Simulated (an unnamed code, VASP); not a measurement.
# Cross-check of CdIn2O4 between VASP and the unnamed code

One calculation is typed for both programs; each brings its own data sets. How far apart do they land? The cell is taken from a series of runs on this material, whose earlier steps may have relaxed, scaled, displaced or heated it; both programs get it as it stands.

Main program and level: unnamed code; plane waves, with VASP 6.6.1 beside it; PBE.

**1. The structure**

The structure is cubic, space group Fd-3m (No. 227). Conventional cell: a = 9.166 Å, b = 9.166 Å, c = 9.166 Å, α = 90.00°, β = 90.00°, γ = 90.00°. Nearest to Cd lie 4 O at 2.14 Å. In has 6 O at 2.20 Å nearest. Nearest to O lie 1 Cd at 2.14 Å and 3 In at 2.20 Å. Farther neighbours and most contacts between anions are not listed.

**2. The unnamed code: single point, PBE**

Unnamed-code runs on PAW files that the input asks for by source.

With cell and atoms fixed, the geometry can't cause a difference; cores, projectors, grids and the points listed under the comparison can.

Contents of input.yaml:

```yaml
crystal:
  lattice:
    - [0.0, 4.583, 4.583]
    - [4.583, 0.0, 4.583]
    - [4.583, 4.583, 0.0]
  atoms:
    - { symbol: Cd, position: [0.0, 0.0, 0.0] }
    - { symbol: Cd, position: [0.25, 0.25, 0.25] }
    - { symbol: In, position: [0.625, 0.625, 0.625] }
    - { symbol: In, position: [0.125, 0.625, 0.625] }
    - { symbol: In, position: [0.625, 0.625, 0.125] }
    - { symbol: In, position: [0.625, 0.125, 0.625] }
    - { symbol: O, position: [0.865, 0.865, 0.865] }
    - { symbol: O, position: [0.845, 0.385, 0.385] }
    - { symbol: O, position: [0.865, 0.865, 0.405] }
    - { symbol: O, position: [0.385, 0.845, 0.385] }
    - { symbol: O, position: [0.405, 0.865, 0.865] }
    - { symbol: O, position: [0.385, 0.385, 0.385] }
    - { symbol: O, position: [0.865, 0.405, 0.865] }
    - { symbol: O, position: [0.385, 0.385, 0.845] }
kpoints:
  mp_grid: { grid: [4, 4, 4] }
scf:
  occupations: { method: fermi_dirac, width: 0.1 }
  n_extra_bands: 11
hamiltonian:
  xc: pbe
  pseudopotentials: { kind: paw, source: dft }
output:
  forces: true
  core_levels:
    shells: { O: ["1s"], Cd: ["3d"], In: ["3d"] }
    counted_from: conduction_bottom
    add_spin: false
```

Run with:

```
dft run input.yaml --threads 4 --pin off --max-ram 10240MiB --backend cpu --events-out ev --progress --plain --runs-dir out
```

Numbers of over 12 decimals in the logs are rounded to 6 here.

The log of the run:

```text
scf.n_extra_bands = 11 over 86 filled bands (N_el = 172.0): the run solves 97 bands
Engine: dft, x86_64-unknown-linux-gnu
Pseudopotentials: kind: paw
Pseudopotential: Cd, paw, valence charge 20, recommended cutoff 520 eV (normal), Cd.paw
Pseudopotential: In, paw, valence charge 21, recommended cutoff 710 eV (normal), In.paw
Pseudopotential: O, paw, valence charge 6, recommended cutoff 930 eV (normal), O.paw
Functional definition: PBE
  parameter kappa = 0.804
  parameter beta = 0.066725
  exchange = pbe_x(kappa = kappa, mu = beta*pi^2/3)
  correlation = pbe_c(beta = beta)
Crystal: 14 atoms, lattice volume = 192.522 Å³
Basis set: ecut = 930 eV, 12339 PW (Γ), exchange–correlation on 150×150×150 points (8 copies of the dense FFT grid, shifted against one another)
Bands: 97, of which v1, the nominal top of the filled ones, is band 86 counted from 1 (85 counted from 0)
Symmetry: 48 space group operations
Space group: Fd-3m (ITA 227), of the structure as read, at distance tolerance 5.8e-5 Å
k-points: 8 of 64
Non-local potential: Cd, projectors of the file, l = 0: 3, l = 1: 3, l = 2: 2, l = 3: 2
Non-local potential: In, projectors of the file, l = 0: 3, l = 1: 3, l = 2: 2, l = 3: 2
Non-local potential: O, projectors of the file, l = 0: 2, l = 1: 2, l = 2: 1
PAW form: soft (Blöchl's): semilocal exchange-correlation on the pseudo side does not see the compensation charge
PAW one-centre angular grid: Cd, 590 points (default); XC on 64 Gauss nodes
PAW one-centre angular grid: In, 590 points (default); XC on 64 Gauss nodes
PAW one-centre angular grid: O, 110 points (default); XC on 64 Gauss nodes
Initial density: superposition of atomic densities (chi_scale 0.1, normalization cell, long waves kept (reshape's long-wave potential 0.05 eV rms))
Initial wavefunctions: pseudopotential atomic-orbital guess
Functional: x = pbe(κ = 0.804, μ = 0.219515), c = pbe(β = 0.066725)
SCF iter   1: F=—  HF=-56923.086212 eV  |F-HF|=—  |Δ(HF+E_count)|=         —  Δρ=8.43e-2  dr2=9.53e0  ethr=3.10e-3  ⟨swp⟩=5.4  Hψ=2445  notcnv=0  defer=6
preconditioner: auto → Resta (q_TF=auto, 2.678 Å⁻¹)  ε∞=4.8  [insulator: Δε(μ)=0.990 eV  Ē_g=15.230 eV  σ=0.100 eV  W_gap=0.94  n_scr=58 (ndim 8)  ℏωp=29.8 eV  f_vac=0.020  D(μ)=0.04/eV (n_scr^D=0)  ε∞_Penn≈4.8]
SCF iter   2: F=—  HF=-56920.412137 eV  |F-HF|=—  |Δ(HF+E_count)|=    2.67e0  Δρ=3.11e-2  dr2=1.45e0  ethr=3.10e-3  ⟨swp⟩=2.0  Hψ=1520  notcnv=0  defer=32
SCF iter   3: F=—  HF=-56920.175410 eV  |F-HF|=—  |Δ(HF+E_count)|=   2.37e-1  Δρ=1.48e-2  dr2=2.26e-1  ethr=8.44e-4  ⟨swp⟩=2.1  Hψ=1404  notcnv=0  defer=30
SCF iter   4: F=—  HF=-56920.222701 eV  |F-HF|=—  |Δ(HF+E_count)|=   4.73e-2  Δρ=6.54e-3  dr2=8.00e-2  ethr=1.31e-4  ⟨swp⟩=2.0  Hψ=1348  notcnv=0  defer=30
SCF iter   5: F=—  HF=-56920.213028 eV  |F-HF|=—  |Δ(HF+E_count)|=   9.67e-3  Δρ=1.76e-3  dr2=3.75e-3  ethr=4.65e-5  ⟨swp⟩=2.1  Hψ=1418  notcnv=0  defer=27
SCF iter   6: F=—  HF=-56920.217219 eV  |F-HF|=—  |Δ(HF+E_count)|=   4.19e-3  Δρ=6.49e-4  dr2=6.10e-4  ethr=2.18e-6  ⟨swp⟩=2.1  Hψ=1088  notcnv=0  defer=27
SCF iter   7: F=—  HF=-56920.217668 eV  |F-HF|=—  |Δ(HF+E_count)|=   4.49e-4  Δρ=1.76e-4  dr2=3.68e-5  ethr=3.55e-7  ⟨swp⟩=2.0  Hψ=1294  notcnv=0  defer=27
SCF iter   8: F=—  HF=-56920.218459 eV  |F-HF|=—  |Δ(HF+E_count)|=   7.91e-4  Δρ=3.69e-5  dr2=2.14e-6  ethr=2.14e-8  ⟨swp⟩=2.0  Hψ=1229  notcnv=0  defer=27
SCF iter   9: F=-56920.218461 eV  HF=-56920.218461 eV  |F-HF|=8.69e-8  |Δ(HF+E_count)|=   1.54e-6  Δρ=5.76e-6  dr2=6.52e-8  ethr=5.81e-11  ⟨swp⟩=9.5  Hψ=3952  notcnv=0
SCF 1 converged in 9 iterations: F = -56920.218461 eV  dr2 = 6.52e-8
  greatest PAW one-centre occupation: 0.999 electrons in one spin orbital (limit 2), on the Cd atom at site 1 (counted from 0), in its partial waves of l = 0
── core hole 1/3: 3d of Cd 0 ──
── 3d of Cd 0: 404.100 eV over the cell without the hole, in 11 iterations ──
── core hole 2/3: 3d of In 2 ──
── 3d of In 2: 443.683 eV over the cell without the hole, in 12 iterations ──
── core hole 3/3: 1s of O 6 ──
── 1s of O 6: 529.251 eV over the cell without the hole, in 15 iterations ──
SCF converged after 9 iterations
Free energy (F): -56920.218461 eV
Harris-Foulkes:  -56920.218461 eV  (|F-HF|=8.69e-8)
Internal energy: -56920.216891 eV  (E = F + TS)
E sigma→0 (E₀):  -56920.217676 eV
Entropy (-TS):   -0.001570 eV (-0.112 meV/atom)
Fermi energy:    10.510266 eV
--- Per-component energies (eV) ---
  E_band       = -3018.698200
  E_kinetic    = 7002.940557
  E_local      = -36003.043395  (includes V_loc(G=0)·N_el)
  E_nonlocal   = 9931.793994
  E_hartree    = 11836.800335
  E_xc         = -2097.692286
  E_vxc        = -2716.185827  (∫ρ·V_xc dr)
  E_paw        = -26801.526693  (= ΣΔE_a)
  E_vpaw       = -4907.824834  (= ΣTr[D̂ρ^β])
  E_aug_tail   = 0.000154  (compensation charges beyond the density's cutoff)
  E_ewald      = -20789.489557
  E_smearing   = -0.001570  (= −TS)
  E_closure    = 0.000000  (closes the sum)
  Σ components = -56920.218461   (vs F -56920.218461, Δ=0.00e0)
--- Forces (eV/Å), atoms counted from 1 ---
  atom   1  Cd     0.00000000     0.00000000     0.00000000
  atom   2  Cd     0.00000000    -0.00000000     0.00000000
  atom   3  In     0.00000000    -0.00000000    -0.00000000
  atom   4  In     0.00000000    -0.00000000     0.00000000
  atom   5  In     0.00000000    -0.00000000    -0.00000000
  atom   6  In     0.00000000     0.00000000     0.00000000
  atom   7  O     -0.47439697    -0.47439697    -0.47439697
  atom   8  O      0.47439697    -0.47439697    -0.47439697
  atom   9  O      0.47439697     0.47439697    -0.47439697
  atom  10  O     -0.47439697     0.47439697    -0.47439697
  atom  11  O     -0.47439697     0.47439697     0.47439697
  atom  12  O      0.47439697     0.47439697     0.47439697
  atom  13  O      0.47439697    -0.47439697     0.47439697
  atom  14  O     -0.47439697    -0.47439697     0.47439697
  max |Σ_I F_I| component: 5.00e-16 eV/Å
--- Band table (eV; the first three rows and the last of 8) ---
  k-point 0: bands = [... 82 lower, 9.5901, 9.5901, 9.6931, 9.6931, 10.8359, 14.9966, 15.3061, 15.3061, ... 7 higher]
  k-point 1: bands = [... 82 lower, 9.5351, 9.5351, 9.7138, 9.7138, 12.0059, 14.9814, 15.6198, 15.6671, ... 7 higher]
  k-point 2: bands = [... 82 lower, 9.4596, 9.4596, 9.7577, 9.7577, 13.5314, 13.7920, 16.0758, 16.0914, ... 7 higher]
  k-point 7: bands = [... 82 lower, 9.1548, 9.1548, 9.6110, 9.6110, 14.7372, 14.7372, 14.9478, 14.9478, ... 7 higher]
--- Core levels from the conduction bottom, as differences alone (as output.core_levels.counted_from types it; a hole's nearest image at 6.5 Å) ---
  the holes have no spin, as output.core_levels.add_spin types it
  atom         alike  shell      binding/eV   shift/eV difference/eV images/eV   SCF
  Cd 0             2     3d               –     +0.000       404.100         –    11
  In 2             4     3d               –     +0.000       443.683         –    12
  O 6              8     1s               –     +0.000       529.251         –    15
  the dataset of Cd with a 3d hole: scattering error 0.001 eV; free atom: Dirac core, large and small components
  the two lines of Cd's 3d: 3d3/2 +4.046 eV and 3d5/2 -2.697 eV off its levels, 2 : 3 in strength
  the dataset of In with a 3d hole: scattering error 0.007 eV; free atom: Dirac core, large and small components
  the two lines of In's 3d: 3d3/2 +4.523 eV and 3d5/2 -3.015 eV off its levels, 2 : 3 in strength
  the dataset of O with a 1s hole: scattering error 0.000 eV (0.000 eV in the local channel); free atom: scalar-relativistic, large components
```

Run time: 2.7 min. Hardware: 4 threads of Intel Xeon at 2.50GHz (Skylake/Cascade Lake), shared host; peak memory 2.1 GiB.

**3. VASP: single point, PBE**

The same cell, functional, mesh and smearing now go to VASP, with its own data sets.

Lines of VASP's logs that name or quote its potential files are left out.

Contents of INCAR:

```
SYSTEM = CdIn2O4
PREC = Accurate
ENCUT = 520
EDIFF = 1E-06
NELM = 120
ISMEAR = -1
SIGMA = 0.1
LREAL = .FALSE.
ALGO = Normal
GGA = PE
NBANDS = 76
LORBIT = 11
LWAVE = .FALSE.
LCHARG = .FALSE.
ISIF = 2
LASPH = .TRUE.
GGA_COMPAT = .FALSE.
EFERMI = MIDGAP
KPAR = 4
```

Contents of POSCAR:

```
CdIn2O4
1.0
    0.0000000000      4.5830000000      4.5830000000
    4.5830000000      0.0000000000      4.5830000000
    4.5830000000      4.5830000000      0.0000000000
Cd In O
2 4 8
Direct
    0.0000000000      0.0000000000      0.0000000000
    0.2500000000      0.2500000000      0.2500000000
    0.6250000000      0.6250000000      0.6250000000
    0.1250000000      0.6250000000      0.6250000000
    0.6250000000      0.6250000000      0.1250000000
    0.6250000000      0.1250000000      0.6250000000
    0.8650000000      0.8650000000      0.8650000000
    0.8450000000      0.3850000000      0.3850000000
    0.8650000000      0.8650000000      0.4050000000
    0.3850000000      0.8450000000      0.3850000000
    0.4050000000      0.8650000000      0.8650000000
    0.3850000000      0.3850000000      0.3850000000
    0.8650000000      0.4050000000      0.8650000000
    0.3850000000      0.3850000000      0.8450000000
```

Contents of KPOINTS:

```
Automatic mesh
0
Gamma
4 4 4
0 0 0
```

The projector-augmented-wave data sets are Cd, In_d and O (PBE family, release 64).

Run with:

```
mpirun -np 4 vasp_std
```

The log of the run:

```text
[banner, memory and clock lines left out]
running    4 mpi-ranks, on    1 nodes
 distrk:  each k-point on    1 cores,    4 groups
 distr:  one band on    1 cores,    1 groups

 POSCAR found type information on POSCAR CdInO
 POSCAR found :  3 types and      14 ions
 LDA part: xc-table for (Slater+PW92), standard interpolation
 POSCAR, INCAR and KPOINTS ok, starting setup
 FFT: planning ... GRIDC
 FFT: planning ... GRID_SOFT
 FFT: planning ... GRID
 WAVECAR not read
 entering main loop
       N       E                     dE             d eps       ncg     rms          rms(c)
DAV:   1     0.185808599016E+04    0.18581E+04   -0.58193E+04  1244   0.219E+03
DAV:   2     0.300968123178E+03   -0.15571E+04   -0.14836E+04  1272   0.639E+02
DAV:   3    -0.506533165819E+02   -0.35162E+03   -0.33936E+03  1308   0.270E+02
DAV:   4    -0.843062784642E+02   -0.33653E+02   -0.33166E+02  1640   0.889E+01
DAV:   5    -0.850577847189E+02   -0.75151E+00   -0.74862E+00  1512   0.147E+01    0.281E+01
DAV:   6    -0.711737509165E+02    0.13884E+02   -0.53840E+01  2168   0.618E+01    0.206E+01
DAV:   7    -0.714228057778E+02   -0.24905E+00   -0.64884E+00  1416   0.139E+01    0.841E+00
DAV:   8    -0.713241033015E+02    0.98702E-01   -0.65000E-01  1904   0.464E+00    0.488E+00
DAV:   9    -0.713038238297E+02    0.20279E-01   -0.18602E-01  1872   0.352E+00    0.558E-01
DAV:  10    -0.712986142680E+02    0.52096E-02   -0.43469E-02  1600   0.173E+00    0.408E-01
DAV:  11    -0.712991113633E+02   -0.49710E-03   -0.31195E-03  1464   0.313E-01    0.234E-01
DAV:  12    -0.712996977894E+02   -0.58643E-03   -0.72819E-04  1512   0.153E-01    0.409E-02
DAV:  13    -0.712996931981E+02    0.45913E-05   -0.64756E-05  1904   0.484E-02    0.190E-02
DAV:  14    -0.712996953027E+02   -0.21046E-05   -0.34139E-05  1392   0.263E-02    0.114E-02
DAV:  15    -0.712996947097E+02    0.59306E-06   -0.47730E-06  1248   0.165E-02
   1 F= -.71299695E+02 E0= -.71298868E+02  d E =-.165380E-02
```

[end of part 1 of 2]

[Lines on the potential files, build, host, timing and source positions are cut from VASP's logs without a mark.]

[Logs are printed without paths, hosts, clocks, repeated set-up lines and the standing remarks that a program may print on its own settings, such as how far it seeks lower states.]

[Hosts, paths, dates, database ids (printed as entryN), source tags and the programs' standing remarks are cut or masked in the printed files.]

[VASP runs that did not converge can be left out without a line of their own.]
